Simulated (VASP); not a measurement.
## CuBiSeO: what each functional gives, and what it costs

Wanted: bands and gap of CuBiSeO from one functional after another. The levels: LDA, r2SCAN, TB-mBJ, AM05, BLYP, HSE06, HSE03, r2SCANh, LDA + SOC and TB-mBJ + SOC. The start is a computed cell from the Materials Project.

Program: VASP 6.6.1. Level of theory: LDA; plane waves and PAW (Cu, Bi_d, Se, O), in the first sound run; inputs show where later runs differ. Results are calculated unless marked as measured.

Report form: the programs' logs are mostly left out.

**1. Set-up**

The structure is tetragonal, space group P4/nmm (No. 129). The conventional cell has a = 3.950 Å, b = 3.950 Å, c = 9.068 Å, α = 90.00°, β = 90.00°, γ = 90.00°. Nearest to Cu lie 4 Se at 2.52 Å and 4 Cu at 2.79 Å. Nearest to Bi lie 4 O at 2.35 Å and 4 Se at 3.27 Å. Nearest to Se lie 4 Cu at 2.52 Å and 4 Bi at 3.27 Å. Nearest to O lie 4 Bi at 2.35 Å. Farther neighbours and most contacts between anions are not listed.

Structure file:

```xyz
8
Lattice="3.9497 0.0000 0.0000 0.0000 3.9497 0.0000 0.0000 0.0000 9.0675" Properties=species:S:1:pos:R:3 pbc="T T T"
Cu    0.0000    0.0000    4.5338
Cu    1.9749    1.9749    4.5338
Bi    0.0000    1.9749    7.7997
Bi    1.9749    0.0000    1.2678
Se    1.9749    0.0000    6.1008
Se    0.0000    1.9749    2.9667
O     1.9749    1.9749    0.0000
O     0.0000    0.0000    0.0000
```

**2. Bands with LDA, k 4×4×2**

Levels along the symmetry lines show where the bands peak and cross; KPOINTS_OPT computes them in the converged potential. LDA, the lowest rung, knows the local density alone.

INCAR

```
SYSTEM = CuBiSeO
PREC = Accurate
ENCUT = 520
EDIFF = 1E-06
NELM = 100
ISMEAR = 0
SIGMA = 0.02
LREAL = .FALSE.
ALGO = Normal
GGA = CA
NBANDS = 59
LASPH = .TRUE.
LORBIT = 11
LWAVE = .FALSE.
LCHARG = .FALSE.
KPAR = 4
NCORE = 2
```

POSCAR

```
CuBiSeO
1.0
    3.9497130000      0.0000000000      0.0000000000
    0.0000000000      3.9497130000      0.0000000000
    0.0000000000      0.0000000000      9.0675050000
Cu Bi Se O
2 2 2 2
Direct
    0.0000000000      0.0000000000      0.5000000000
    0.5000000000      0.5000000000      0.5000000000
    0.0000000000      0.5000000000      0.8601790000
    0.5000000000      0.0000000000      0.1398210000
    0.5000000000      0.0000000000      0.6728240000
    0.0000000000      0.5000000000      0.3271760000
    0.5000000000      0.5000000000      0.0000000000
    0.0000000000      0.0000000000      0.0000000000
```

KPOINTS

```
Automatic mesh
0
Gamma
4 4 2
0 0 0
```

KPOINTS_OPT

```
Line mode
12
Line-mode
Reciprocal
  0.00000000   0.00000000   0.00000000 GAMMA
  0.00000000   0.50000000   0.00000000 X

  0.00000000   0.50000000   0.00000000 X
  0.50000000   0.50000000   0.00000000 M

  0.50000000   0.50000000   0.00000000 M
  0.00000000   0.00000000   0.00000000 GAMMA

  0.00000000   0.00000000   0.00000000 GAMMA
  0.00000000   0.00000000   0.50000000 Z

  0.00000000   0.00000000   0.50000000 Z
  0.00000000   0.50000000   0.50000000 R

  0.00000000   0.50000000   0.50000000 R
  0.50000000   0.50000000   0.50000000 A

  0.50000000   0.50000000   0.50000000 A
  0.00000000   0.00000000   0.50000000 Z

  0.00000000   0.50000000   0.00000000 X
  0.00000000   0.50000000   0.50000000 R

  0.50000000   0.50000000   0.00000000 M
  0.50000000   0.50000000   0.50000000 A
```

PAW data sets: Cu, Bi_d, Se and O (PBE family, release 64).

Launch:

```console
$ mpirun -np 8 vasp_std
```

It took 48 s on 8 MPI ranks of Intel Xeon 6975P-C (Granite Rapids), shared host; peak memory 1.8 GiB; 5.6 min of CPU time.

Spin-orbit coupling is off here; with elements this heavy it splits and shifts levels by tenths of an eV or more. The PAW data sets were made with PBE, though LDA sets exist; this is a small mismatch. At this level the cell is under a tension of 6.6 GPa, so at these settings it is away from equilibrium.

Numbers from this step:

```
SCF cycles                        : 15
electrons                         : 76
bands                             : 59
irreducible k-points              : 12
symmetry operations               : 16
free energy (TOTEN)               : -43.76 eV
Fermi energy                      : 6.543 eV
pressure                          : -6.646 GPa
metallic                          : no
least gap on mesh and path        : 0.1128 eV
least direct gap on mesh and path : 0.1551 eV
valence top at k                  : 0, 0.2727, 0.5
conduction bottom at k            : 0, 0, 0.5
least direct gap at k             : 0, 0, 0.5
```

Electronic bands along the path, in eV, zero at the valence-band top; v1 is the highest filled band, c1 the lowest empty one:

```csv
point,v4,v3,v2,v1,c1,c2,c3,c4
Γ,-1.22,-0.81,-0.38,-0.38,0.21,0.85,3.05,3.05
0.55 of the way,-0.78,-0.64,-0.41,-0.17,1.27,1.88,2.17,2.64
X,-0.66,-0.66,-0.23,-0.23,1.74,1.74,2.90,2.90
0.55 of the way,-1.39,-1.39,-1.05,-1.05,1.72,1.72,2.46,2.46
M,-1.76,-1.76,-1.23,-1.23,0.58,0.58,2.51,2.51
0.55 of the way,-1.08,-1.00,-0.66,-0.26,1.15,2.22,2.49,2.55
Γ,-1.22,-0.81,-0.38,-0.38,0.21,0.85,3.05,3.05
0.45 of the way,-1.22,-0.82,-0.24,-0.24,0.25,0.56,2.68,2.68
Z,-1.22,-0.74,-0.04,-0.04,0.11,0.34,2.32,2.32
0.45 of the way,-0.98,-0.83,-0.59,0.00,1.42,1.63,2.47,2.64
R,-0.60,-0.60,-0.25,-0.25,1.60,1.60,2.96,2.96
0.45 of the way,-1.24,-1.24,-0.71,-0.71,1.26,1.26,3.15,3.15
A,-1.76,-1.76,-1.04,-1.04,1.52,1.52,2.42,2.42
0.45 of the way,-1.33,-1.04,-0.98,-0.40,0.94,2.37,2.44,2.92
Z,-1.22,-0.74,-0.04,-0.04,0.11,0.34,2.32,2.32
jump to X,-0.66,-0.66,-0.23,-0.23,1.74,1.74,2.90,2.90
0.45 of the way,-0.64,-0.64,-0.24,-0.24,1.68,1.68,2.93,2.93
R,-0.60,-0.60,-0.25,-0.25,1.60,1.60,2.96,2.96
jump to M,-1.76,-1.76,-1.23,-1.23,0.58,0.58,2.51,2.51
0.55 of the way,-1.76,-1.76,-1.10,-1.10,0.99,0.99,2.71,2.71
A,-1.76,-1.76,-1.04,-1.04,1.52,1.52,2.42,2.42
```

Of the projections kept (Cu, Bi, Se, O), the largest for each band there; the rest of the weight can lie on other orbitals:

```csv
point,v4,v3,v2,v1,c1,c2,c3,c4
Γ,Cu 1.00,Cu 0.56,Cu 0.56,Cu 0.56,Bi 0.68,Bi 0.61,Bi 0.60,Bi 0.60
X,Cu 0.67,Cu 0.67,Cu 0.59,Cu 0.59,Bi 0.35,Bi 0.35,Bi 0.75,Bi 0.75
M,Cu 1.00,Cu 1.00,Cu 0.91,Cu 0.91,Bi 0.44,Bi 0.44,Bi 0.42,Bi 0.42
Γ,Cu 1.00,Cu 0.56,Cu 0.56,Cu 0.56,Bi 0.68,Bi 0.61,Bi 0.60,Bi 0.60
Z,Cu 1.00,Se 0.53,Cu 0.54,Cu 0.54,Bi 0.69,Bi 0.56,Bi 0.71,Bi 0.71
R,Cu 0.66,Cu 0.66,Cu 0.59,Cu 0.59,Bi 0.39,Bi 0.39,Bi 0.74,Bi 0.74
```

Force by atom:

```csv
atom,x (eV/Å),y (eV/Å),z (eV/Å),size
Cu1,0.000,0.000,0.000,0.000
Cu2,0.000,0.000,0.000,0.000
Bi3,0.000,0.000,0.218,0.218
Bi4,0.000,0.000,-0.218,0.218
Se5,0.000,0.000,-0.255,0.255
Se6,0.000,0.000,0.255,0.255
O7,0.000,0.000,0.000,0.000
O8,0.000,0.000,0.000,0.000
```

The gap is 0.11 eV, indirect.

**3. Bands with r2SCAN, k 4×4×2**

This step: r2SCAN; plane waves and PAW (Cu, Bi_d, Se, O) (VASP 6.6.1).

r2SCAN adds the kinetic-energy density, costs more than a GGA and is run with LASPH.

INCAR: that of step 2 with these lines changed.

```diff
@@ -9,5 +9,5 @@
 ALGO = Normal
-GGA = CA
+METAGGA = R2SCAN
+LASPH = .TRUE.
 NBANDS = 59
-LASPH = .TRUE.
 LORBIT = 11
```

POSCAR is that of step 2.

KPOINTS is that of step 2.

KPOINTS_OPT is that of step 2.

Launch:

```console
$ mpirun -np 8 vasp_std
```

Run time: 2.3 min. Hardware: 8 MPI ranks; peak memory 1.9 GiB.

The PAW data sets were made with PBE, which is usual practice but a small mismatch for other functionals. At this level the cell is under a tension of 2.1 GPa, so at these settings it is away from equilibrium.

This step gave:

* SCF cycles: 16
* free energy (TOTEN): -185.0033 eV
* Fermi energy: 6.801 eV
* pressure: -2.085 GPa
* least gap on mesh and path: 0.5165 eV
* least direct gap on mesh and path: 0.5819 eV
* valence top at k: 0.1818, 0.1818, 0
* conduction bottom at k: 0, 0, 0

Electronic bands along the path, in eV, zero at the valence-band top; v1 is the highest filled band, c1 the lowest empty one:

```csv
point,v4,v3,v2,v1,c1,c2,c3,c4
Γ,-1.12,-0.79,-0.35,-0.35,0.52,1.20,3.37,3.37
0.55 of the way,-0.76,-0.63,-0.38,-0.17,1.66,2.27,2.46,3.00
X,-0.63,-0.63,-0.25,-0.25,2.14,2.14,3.21,3.21
0.55 of the way,-1.33,-1.33,-0.97,-0.97,1.98,1.98,2.79,2.79
M,-1.67,-1.67,-1.13,-1.13,0.87,0.87,2.84,2.84
0.55 of the way,-1.01,-0.97,-0.65,-0.20,1.47,2.55,2.83,2.87
Γ,-1.12,-0.79,-0.35,-0.35,0.52,1.20,3.37,3.37
0.45 of the way,-1.12,-0.79,-0.23,-0.23,0.55,0.92,3.01,3.01
Z,-1.12,-0.74,-0.06,-0.06,0.53,0.62,2.66,2.66
0.45 of the way,-0.93,-0.78,-0.53,-0.02,1.80,1.93,2.81,2.97
R,-0.58,-0.58,-0.27,-0.27,2.00,2.00,3.27,3.27
0.45 of the way,-1.19,-1.19,-0.67,-0.67,1.54,1.54,3.52,3.52
A,-1.67,-1.67,-0.96,-0.96,1.81,1.81,2.74,2.74
0.45 of the way,-1.27,-0.97,-0.93,-0.37,1.22,2.69,2.77,3.23
Z,-1.12,-0.74,-0.06,-0.06,0.53,0.62,2.66,2.66
jump to X,-0.63,-0.63,-0.25,-0.25,2.14,2.14,3.21,3.21
0.45 of the way,-0.61,-0.61,-0.26,-0.26,2.07,2.07,3.24,3.24
R,-0.58,-0.58,-0.27,-0.27,2.00,2.00,3.27,3.27
jump to M,-1.67,-1.67,-1.13,-1.13,0.87,0.87,2.84,2.84
0.55 of the way,-1.67,-1.67,-1.02,-1.02,1.28,1.28,3.03,3.03
A,-1.67,-1.67,-0.96,-0.96,1.81,1.81,2.74,2.74
```

Of the projections kept (Cu, Bi, Se, O), the largest for each band there; the rest of the weight can lie on other orbitals:

```csv
point,v4,v3,v2,v1,c1,c2,c3,c4
Γ,Cu 1.00,Cu 0.59,Cu 0.60,Cu 0.60,Bi 0.70,Bi 0.65,Bi 0.63,Bi 0.63
X,Cu 0.72,Cu 0.72,Cu 0.63,Cu 0.63,Bi 0.38,Bi 0.38,Bi 0.76,Bi 0.76
M,Cu 1.00,Cu 1.00,Cu 0.92,Cu 0.92,Bi 0.46,Bi 0.46,Bi 0.43,Bi 0.43
Γ,Cu 1.00,Cu 0.59,Cu 0.60,Cu 0.60,Bi 0.70,Bi 0.65,Bi 0.63,Bi 0.63
Z,Cu 1.00,Se 0.49,Cu 0.58,Cu 0.58,Bi 0.70,Bi 0.60,Bi 0.72,Bi 0.72
R,Cu 0.70,Cu 0.70,Cu 0.63,Cu 0.63,Bi 0.41,Bi 0.41,Bi 0.75,Bi 0.75
```

Force by atom:

```csv
atom,x (eV/Å),y (eV/Å),z (eV/Å),size
Cu1,0.000,0.000,0.000,0.000
Cu2,0.000,0.000,0.000,0.000
Bi3,0.000,0.000,0.174,0.174
Bi4,0.000,0.000,-0.174,0.174
Se5,0.000,0.000,-0.045,0.045
Se6,0.000,0.000,0.045,0.045
O7,0.000,0.000,0.000,0.000
O8,0.000,0.000,0.000,0.000
```

The gap is 0.52 eV, indirect. Against LDA that is +0.40 eV; this run took 2.9 times the core time.

**4. Bands with TB-mBJ, k 4×4×2**

This step: TB-mBJ; plane waves and PAW (Cu, Bi_d, Se, O) (VASP 6.6.1).

TB-mBJ is a local potential fitted to gaps: it costs far less than a hybrid but gives no energy.

INCAR: that of step 3 with these lines changed.

```diff
@@ -4,3 +4,3 @@
 EDIFF = 1E-06
-NELM = 100
+NELM = 150
 ISMEAR = 0
@@ -9,3 +9,3 @@
 ALGO = Normal
-METAGGA = R2SCAN
+METAGGA = MBJ
 LASPH = .TRUE.
```

POSCAR is that of step 3.

KPOINTS is that of step 3.

KPOINTS_OPT is that of step 3.

Launch:

```console
$ mpirun -np 8 vasp_std
```

Elapsed: 1.8 min, on 8 MPI ranks; peak memory 2 GiB; 13 min of CPU time.

This functional is a potential without an energy, so its energies, forces and stress mean nothing and are not read.

The electronic bands at the labelled points (eV, zero at the valence-band top; v1 is the highest filled band, c1 the lowest empty one):

```csv
point,v4,v3,v2,v1,c1,c2,c3,c4
Γ,-0.90,-0.66,-0.31,-0.31,0.73,1.45,3.46,3.46
0.55 of the way,-0.66,-0.52,-0.32,-0.17,1.90,2.53,2.58,3.13
X,-0.52,-0.52,-0.25,-0.25,2.31,2.31,3.26,3.26
0.55 of the way,-1.14,-1.14,-0.79,-0.79,2.11,2.11,2.86,2.86
M,-1.41,-1.41,-0.92,-0.92,1.15,1.15,2.87,2.87
0.55 of the way,-0.85,-0.82,-0.54,-0.15,1.70,2.75,2.92,3.02
Γ,-0.90,-0.66,-0.31,-0.31,0.73,1.45,3.46,3.46
0.45 of the way,-0.90,-0.66,-0.21,-0.21,0.76,1.22,3.16,3.16
Z,-0.90,-0.64,-0.08,-0.08,0.82,0.89,2.86,2.86
0.45 of the way,-0.79,-0.62,-0.42,-0.06,1.99,2.07,2.94,3.13
R,-0.48,-0.48,-0.26,-0.26,2.19,2.19,3.32,3.32
0.45 of the way,-1.02,-1.02,-0.56,-0.56,1.69,1.69,3.68,3.68
A,-1.41,-1.41,-0.78,-0.78,1.97,1.97,2.91,2.91
0.45 of the way,-1.10,-0.79,-0.75,-0.31,1.39,2.82,2.96,3.30
Z,-0.90,-0.64,-0.08,-0.08,0.82,0.89,2.86,2.86
jump to X,-0.52,-0.52,-0.25,-0.25,2.31,2.31,3.26,3.26
0.45 of the way,-0.50,-0.50,-0.26,-0.26,2.26,2.26,3.29,3.29
R,-0.48,-0.48,-0.26,-0.26,2.19,2.19,3.32,3.32
jump to M,-1.41,-1.41,-0.92,-0.92,1.15,1.15,2.87,2.87
0.55 of the way,-1.41,-1.41,-0.83,-0.83,1.51,1.51,3.03,3.03
A,-1.41,-1.41,-0.78,-0.78,1.97,1.97,2.91,2.91
```

Of the projections kept (Cu, Bi, Se, O), the largest for each band there; the rest of the weight can lie on other orbitals:

```csv
point,v4,v3,v2,v1,c1,c2,c3,c4
Γ,Cu 1.00,Cu 0.63,Cu 0.65,Cu 0.65,Bi 0.70,Bi 0.66,Bi 0.66,Bi 0.66
X,Cu 0.76,Cu 0.76,Cu 0.67,Cu 0.67,Bi 0.41,Bi 0.41,Bi 0.76,Bi 0.76
M,Cu 1.00,Cu 1.00,Cu 0.93,Cu 0.93,Bi 0.49,Bi 0.49,Bi 0.44,Bi 0.44
Γ,Cu 1.00,Cu 0.63,Cu 0.65,Cu 0.65,Bi 0.70,Bi 0.66,Bi 0.66,Bi 0.66
Z,Cu 1.00,Cu 0.52,Cu 0.63,Cu 0.63,Bi 0.61,Bi 0.69,Bi 0.73,Bi 0.73
R,Cu 0.75,Cu 0.75,Cu 0.67,Cu 0.67,Bi 0.44,Bi 0.44,Bi 0.76,Bi 0.76
```

The gap is 0.73 eV, indirect. Against LDA that is +0.62 eV; this run took 2.2 times the core time.

**5. Bands with AM05, k 4×4×2**

This step: AM05; plane waves and PAW (Cu, Bi_d, Se, O) (VASP 6.6.1).

AM05 is built from the electron gas and the surface model, and does well on lattice constants.

INCAR: that of step 4 with these lines changed.

```diff
@@ -4,3 +4,3 @@
 EDIFF = 1E-06
-NELM = 150
+NELM = 100
 ISMEAR = 0
@@ -9,5 +9,5 @@
 ALGO = Normal
-METAGGA = MBJ
+GGA = AM
+NBANDS = 59
 LASPH = .TRUE.
-NBANDS = 59
 LORBIT = 11
```

POSCAR is that of step 4.

KPOINTS is that of step 4.

KPOINTS_OPT is that of step 4.

Launch:

```console
$ mpirun -np 8 vasp_std
```

It took 49 s on 8 MPI ranks; peak memory 1.9 GiB; 5.6 min of CPU time.

At this level the cell is under a tension of 3.8 GPa, so at these settings it is away from equilibrium.

The electronic bands at the labelled points (eV, zero at the valence-band top; v1 is the highest filled band, c1 the lowest empty one):

```csv
point,v4,v3,v2,v1,c1,c2,c3,c4
Γ,-1.17,-0.80,-0.36,-0.36,0.25,0.89,3.11,3.11
0.55 of the way,-0.76,-0.63,-0.41,-0.16,1.32,1.94,2.22,2.66
X,-0.65,-0.65,-0.23,-0.23,1.78,1.78,2.95,2.95
0.55 of the way,-1.36,-1.36,-1.02,-1.02,1.75,1.75,2.48,2.48
M,-1.72,-1.72,-1.19,-1.19,0.62,0.62,2.52,2.52
0.55 of the way,-1.05,-0.98,-0.65,-0.25,1.20,2.26,2.52,2.61
Γ,-1.17,-0.80,-0.36,-0.36,0.25,0.89,3.11,3.11
0.45 of the way,-1.17,-0.81,-0.23,-0.23,0.29,0.61,2.74,2.74
Z,-1.17,-0.75,-0.04,-0.04,0.18,0.37,2.38,2.38
0.45 of the way,-0.95,-0.81,-0.57,0.00,1.46,1.66,2.51,2.70
R,-0.58,-0.58,-0.25,-0.25,1.63,1.63,3.02,3.02
0.45 of the way,-1.22,-1.22,-0.69,-0.69,1.29,1.29,3.20,3.20
A,-1.72,-1.72,-1.00,-1.00,1.55,1.55,2.46,2.46
0.45 of the way,-1.30,-1.01,-0.96,-0.39,0.97,2.41,2.49,2.95
Z,-1.17,-0.75,-0.04,-0.04,0.18,0.37,2.38,2.38
jump to X,-0.65,-0.65,-0.23,-0.23,1.78,1.78,2.95,2.95
0.45 of the way,-0.62,-0.62,-0.24,-0.24,1.71,1.71,2.98,2.98
R,-0.58,-0.58,-0.25,-0.25,1.63,1.63,3.02,3.02
jump to M,-1.72,-1.72,-1.19,-1.19,0.62,0.62,2.52,2.52
0.55 of the way,-1.72,-1.72,-1.06,-1.06,1.03,1.03,2.72,2.72
A,-1.72,-1.72,-1.00,-1.00,1.55,1.55,2.46,2.46
```

Of the projections kept (Cu, Bi, Se, O), the largest for each band there; the rest of the weight can lie on other orbitals:

```csv
point,v4,v3,v2,v1,c1,c2,c3,c4
Γ,Cu 1.00,Cu 0.56,Cu 0.57,Cu 0.57,Bi 0.68,Bi 0.61,Bi 0.61,Bi 0.61
X,Cu 0.69,Cu 0.69,Cu 0.60,Cu 0.60,Bi 0.35,Bi 0.35,Bi 0.74,Bi 0.74
M,Cu 1.00,Cu 1.00,Cu 0.92,Cu 0.92,Bi 0.44,Bi 0.44,Bi 0.42,Bi 0.42
Γ,Cu 1.00,Cu 0.56,Cu 0.57,Cu 0.57,Bi 0.68,Bi 0.61,Bi 0.61,Bi 0.61
Z,Cu 1.00,Se 0.53,Cu 0.55,Cu 0.55,Bi 0.69,Bi 0.56,Bi 0.71,Bi 0.71
R,Cu 0.67,Cu 0.67,Cu 0.60,Cu 0.60,Bi 0.39,Bi 0.39,Bi 0.74,Bi 0.74
```

The gap is 0.18 eV, indirect. Against LDA that is +0.07 eV; the cost is about the same.

**6. Bands with BLYP, k 4×4×2**

This step: BLYP; plane waves and PAW (Cu, Bi_d, Se, O) (VASP 6.6.1).

BLYP comes from molecular chemistry and underbinds dense solids.

INCAR: that of step 5 with these lines changed.

```diff
@@ -9,3 +9,7 @@
 ALGO = Normal
-GGA = AM
+GGA = B5
+ALDAX = 1
+AGGAX = 1
+AGGAC = 1
+ALDAC = 0
 NBANDS = 59
```

POSCAR is that of step 5.

KPOINTS is that of step 5.

KPOINTS_OPT is that of step 5.

Launch:

```console
$ mpirun -np 8 vasp_std
```

Run time: 54 s. Hardware: 8 MPI ranks; peak memory 1.9 GiB; 6.3 min of CPU time.

At this level the cell is under a pressure of 6.3 GPa, so at these settings it is away from equilibrium.

Electronic bands along the path, in eV, zero at the valence-band top; v1 is the highest filled band, c1 the lowest empty one:

```csv
point,v4,v3,v2,v1,c1,c2,c3,c4
Γ,-1.17,-0.75,-0.35,-0.35,0.35,1.01,3.11,3.11
0.55 of the way,-0.75,-0.61,-0.38,-0.16,1.40,2.00,2.25,2.80
X,-0.63,-0.63,-0.22,-0.22,1.87,1.87,2.95,2.95
0.55 of the way,-1.34,-1.34,-0.99,-0.99,1.79,1.79,2.59,2.59
M,-1.71,-1.71,-1.18,-1.18,0.69,0.69,2.67,2.67
0.55 of the way,-1.04,-0.96,-0.63,-0.22,1.25,2.32,2.59,2.63
Γ,-1.17,-0.75,-0.35,-0.35,0.35,1.01,3.11,3.11
0.45 of the way,-1.17,-0.74,-0.22,-0.22,0.38,0.73,2.77,2.77
Z,-1.17,-0.67,-0.04,-0.04,0.32,0.46,2.43,2.43
0.45 of the way,-0.94,-0.77,-0.53,0.00,1.58,1.72,2.56,2.72
R,-0.57,-0.57,-0.24,-0.24,1.73,1.73,3.01,3.01
0.45 of the way,-1.19,-1.19,-0.67,-0.67,1.38,1.38,3.23,3.23
A,-1.71,-1.71,-1.00,-1.00,1.62,1.62,2.49,2.49
0.45 of the way,-1.27,-1.00,-0.93,-0.37,1.06,2.47,2.52,2.98
Z,-1.17,-0.67,-0.04,-0.04,0.32,0.46,2.43,2.43
jump to X,-0.63,-0.63,-0.22,-0.22,1.87,1.87,2.95,2.95
0.45 of the way,-0.61,-0.61,-0.23,-0.23,1.81,1.81,2.97,2.97
R,-0.57,-0.57,-0.24,-0.24,1.73,1.73,3.01,3.01
jump to M,-1.71,-1.71,-1.18,-1.18,0.69,0.69,2.67,2.67
0.55 of the way,-1.71,-1.71,-1.06,-1.06,1.09,1.09,2.85,2.85
A,-1.71,-1.71,-1.00,-1.00,1.62,1.62,2.49,2.49
```

Of the projections kept (Cu, Bi, Se, O), the largest for each band there; the rest of the weight can lie on other orbitals:

```csv
point,v4,v3,v2,v1,c1,c2,c3,c4
Γ,Cu 1.00,Cu 0.56,Cu 0.56,Cu 0.56,Bi 0.70,Bi 0.64,Bi 0.62,Bi 0.62
X,Cu 0.68,Cu 0.68,Cu 0.59,Cu 0.59,Bi 0.37,Bi 0.37,Bi 0.75,Bi 0.75
M,Cu 1.00,Cu 1.00,Cu 0.92,Cu 0.92,Bi 0.46,Bi 0.46,Bi 0.45,Bi 0.45
Γ,Cu 1.00,Cu 0.56,Cu 0.56,Cu 0.56,Bi 0.70,Bi 0.64,Bi 0.62,Bi 0.62
Z,Cu 1.00,Se 0.52,Cu 0.55,Cu 0.55,Bi 0.70,Bi 0.61,Bi 0.72,Bi 0.72
R,Cu 0.67,Cu 0.67,Cu 0.59,Cu 0.59,Bi 0.41,Bi 0.41,Bi 0.75,Bi 0.75
```

The gap is 0.32 eV, indirect. Against LDA that is +0.20 eV; the cost is about the same.

(Part 1 of 2 ends here.)

[Lines on the potential files, build, host, timing and source positions are cut from VASP's logs without a mark.]

[Logs are printed without paths, hosts, clocks, repeated set-up lines and the standing remarks that a program may print on its own settings, such as how far it seeks lower states.]

[Hosts, paths, dates, database ids (printed as entryN), source tags and the programs' standing remarks are cut or masked in the printed files.]

[A measured line is paired with the nearest computed mode of its activity, which favours agreement.]

[In band tables of VASP the shares of atoms and orbitals are scaled to a sum of 1 inside the atoms' spheres.]
